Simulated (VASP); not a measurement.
# Zr3Tl (P4/mmm) in VASP: notebook, part 2 of 2

VASP 6.6.1.

## 3. Single point, PBEsol

Contents of INCAR:

```
SYSTEM = Zr3Tl
PREC = Accurate
ENCUT = 520
EDIFF = 1E-6
ISMEAR = -1
SIGMA = 0.1
LREAL = .False.
LASPH = .True.
NELM = 100
ALGO = Normal
ISIF = 2
LWAVE = .False.
LCHARG = .False.
GGA = PS
NBANDS = 32
```

Contents of KPOINTS:

```
regular mesh
0
Gamma
  8 8 8
  0 0 0
```

Contents of POSCAR:

```
Zr3Tl
1.0
    4.6081170000      0.0000000000      0.0000000000
    0.0000000000      4.6081170000      0.0000000000
    0.0000000000      0.0000000000      4.2170798379
Zr Tl
3 1
Direct
    0.0000000000      0.5000000000      0.5000000000
    0.5000000000      0.0000000000      0.5000000000
    0.5000000000      0.5000000000      0.0000000000
    0.0000000000      0.0000000000      0.0000000000
```

Potentials or basis: VASP PAW PBE potentials, release 64 (Zr_sv, Tl_d).

Started as:

```console
cat potpaw_PBE.64/Zr_sv/POTCAR potpaw_PBE.64/Tl_d/POTCAR > POTCAR
mpirun -np 1 vasp_std > vasp.out
```

OUTCAR:

```text
SYSTEM = Zr3Tl
   PREC = Accurate
   ENCUT = 520
   EDIFF = 1E-6
   ISMEAR = -1
   LREAL = .False.
   LASPH = .True.
   NELM = 100
   ISIF = 2
   GGA = PS

 ion  position               nearest neighbor table
   1  0.000  0.500  0.500-   3 3.12   4 3.12   3 3.12   4 3.12   4 3.12   4 3.12   3 3.12   3 3.12
                             2 3.26   2 3.26   2 3.26   2 3.26
   2  0.500  0.000  0.500-   3 3.12   4 3.12   3 3.12   4 3.12   3 3.12   3 3.12   4 3.12   4 3.12
                             1 3.26   1 3.26   1 3.26   1 3.26
   3  0.500  0.500  0.000-   1 3.12   2 3.12   1 3.12   2 3.12   2 3.12   2 3.12   1 3.12   1 3.12
                             4 3.26   4 3.26   4 3.26   4 3.26
   4  0.000  0.000  0.000-   1 3.12   2 3.12   1 3.12   2 3.12   1 3.12   1 3.12   2 3.12   2 3.12
                             3 3.26   3 3.26   3 3.26   3 3.26

  LATTYP: Found a simple tetragonal cell.
 ALAT       =     4.6081170000
 C/A-ratio  =     0.9151416594

  Lattice vectors:

 A1 = (   4.6081170000,   0.0000000000,   0.0000000000)
 A2 = (   0.0000000000,   4.6081170000,   0.0000000000)
 A3 = (   0.0000000000,   0.0000000000,   4.2170798379)

Analysis of symmetry for initial positions (statically):
=====================================================================
 Subroutine PRICEL returns:
 Original cell was already a primitive cell.

 Routine SETGRP: Setting up the symmetry group for a
 simple tetragonal supercell.

 Subroutine GETGRP returns: Found 16 space group operations
 (whereof 16 operations were pure point group operations)
 out of a pool of 16 trial point group operations.

The static configuration has the point symmetry D_4h.

Analysis of symmetry for dynamics (positions and initial velocities):
=====================================================================
 Subroutine PRICEL returns:
 Original cell was already a primitive cell.

 Routine SETGRP: Setting up the symmetry group for a
 simple tetragonal supercell.
[... 126 lines left out ...]
   IALGO  =     38    algorithm
   IMIX   =      4    mixing-type and parameters
     AMIX     =   0.40;   BMIX     =  1.00
     AMIX_MAG =   1.60;   BMIX_MAG =  1.00
  volume/ion in A,a.u.               =      22.39       151.08
  Fermi-wavevector in a.u.,A,eV,Ry     =   1.339021  2.530382 24.394921  1.792976
  Thomas-Fermi vector in A             =   2.467445
   LORBIT       =      0    0 simple, 1 ext, 2 COOP (PROOUT), +10 PAW based schemes
   GGA     = PS    functional components
   LHFCALC =     F    Hartree Fock is set to
   AEXX    =    0.0000 exact exchange contribution
   IVDW    =     0    specifies the selected vdW correction
   LEPSILON=     F    determine dielectric tensor
   LRPA    =     F    only Hartree local field effects (RPA)
 non-spin polarized calculation
  energy-cutoff  :      520.00
  volume of cell :       89.55
 maximum number of plane-waves:      2426
 NGX is ok and might be reduce to    36
   NGX = 17   NGY = 17   NGZ = 15

 number of electron      49.0000000 magnetization

 Free energy of the ion-electron system (eV)
  ---------------------------------------------------
  ext. energy  EPLUGINS =         0.00000000
  ---------------------------------------------------
  free energy    TOTEN  =       -30.57756739 eV

  energy without entropy =      -30.43754285  energy(sigma->0) =      -30.50755512

 E-fermi :   9.1650     XC(G=0): -11.4589

 val. band max:        9.1647958515   @ k =   0.5000   0.0000   0.1250
 cond. band min:       9.1708947909   @ k =   0.3750   0.2500   0.1250
 fundamental gap:      0.0060989394
 Fermi energy:         9.1649740842

 k-point     1 :       0.0000    0.0000    0.0000
  band No.  band energies     occupation
      1     -39.4797      2.00000
      2     -39.3586      2.00000
      3     -39.2500      2.00000
      4     -17.8443      2.00000
      5     -17.8443      2.00000
      6     -17.8089      2.00000
[... 829 lines left out ...]
     31      11.8985      0.00000
     32      12.3256      0.00000

 [... further k-points ...]

------------------------ aborting loop because EDIFF is reached ----------------------------------------

  FORCE on cell =-STRESS in cart. coord.  units (eV):
  Direction    XX          YY          ZZ          XY          YZ          ZX
  --------------------------------------------------------------------------------------
  -------------------------------------------------------------------------------------
  Total       -2.5700568     -2.5700568     -0.6860911      0.0000000     -0.0000000      0.0000000
  in kB      -45.9827013    -45.9827013    -12.2753400      0.0000000     -0.0000000      0.0000000
  external PRESSURE =     -34.7469142 kB  Pullay stress =       0.0000000 kB

 VOLUME and BASIS-vectors are now :
 -----------------------------------------------------------------------------
  energy-cutoff  :      520.00
  volume of cell :       89.55
      direct lattice vectors                 reciprocal lattice vectors
     4.608117000  0.000000000  0.000000000     0.217008379  0.000000000  0.000000000
     0.000000000  4.608117000  0.000000000     0.000000000  0.217008379  0.000000000
     0.000000000  0.000000000  4.217079838     0.000000000  0.000000000  0.237130915

 POSITION                                       TOTAL-FORCE (eV/Angst)
 -----------------------------------------------------------------------------------
      0.00000      2.30406      2.10854         0.000000      0.000000      0.000000
      2.30406      0.00000      2.10854         0.000000      0.000000      0.000000
      2.30406      2.30406      0.00000         0.000000      0.000000      0.000000
      0.00000      0.00000      0.00000         0.000000      0.000000      0.000000
 -----------------------------------------------------------------------------------
    total drift:                                0.000000      0.000000      0.000000

  FREE ENERGIE OF THE ION-ELECTRON SYSTEM (eV)
  ---------------------------------------------------
  free  energy   TOTEN  =       -30.5775673865 eV

  energy  without entropy=      -30.4375428546  energy(sigma->0) =      -30.50755512
```

OSZICAR:

```text
N       E                     dE             d eps       ncg     rms          rms(c)
DAV:   1     0.457155714097E+03    0.45716E+03   -0.25790E+04  4824   0.150E+03
DAV:   2     0.151636983675E+01   -0.45564E+03   -0.44310E+03  5488   0.436E+02
DAV:   3    -0.305434107694E+02   -0.32060E+02   -0.31250E+02  8344   0.851E+01
DAV:   4    -0.319815772283E+02   -0.14382E+01   -0.14350E+01  6480   0.179E+01
DAV:   5    -0.320483914849E+02   -0.66814E-01   -0.66803E-01  7176   0.312E+00    0.193E+01
DAV:   6    -0.307920237854E+02    0.12564E+01   -0.20633E+00  5216   0.871E+00    0.797E+00
DAV:   7    -0.305748331817E+02    0.21719E+00   -0.11242E+00  6736   0.561E+00    0.186E+00
DAV:   8    -0.305777162448E+02   -0.28831E-02   -0.76639E-02  6360   0.147E+00    0.836E-01
DAV:   9    -0.305781921800E+02   -0.47594E-03   -0.15347E-02  6496   0.903E-01    0.175E-01
DAV:  10    -0.305775850063E+02    0.60717E-03   -0.26946E-03  6008   0.390E-01    0.491E-02
DAV:  11    -0.305775662084E+02    0.18798E-04   -0.17553E-04  6640   0.774E-02    0.340E-02
DAV:  12    -0.305775675207E+02   -0.13123E-05   -0.19893E-05  6000   0.328E-02    0.788E-03
DAV:  13    -0.305775673865E+02    0.13419E-06   -0.16690E-06  4464   0.793E-03
   1 F= -.30577567E+02 E0= -.30507555E+02  d E =-.140025E+00
```

Run time: 3.8 min. Hardware: 1 thread of AMD EPYC 7R43 (Zen 3), shared host; peak memory 0.28 GiB.

Results:

```yaml
Free_energy: -30.5776 eV
Pressure: -3.5 GPa
Band_gap_on_the_k_mesh: zero (an odd number of electrons rules out a gap without spin polarisation)
```

Stress tensor (GPa, compression positive):
```
-4.60  0.00  0.00
 0.00 -4.60  0.00
 0.00  0.00 -1.23
```

Caveat: the cell stands under tension; the PAW data sets were made with another functional, which shifts forces and pressure a little; spin-orbit coupling is left out, which moves the levels of the heavy elements.
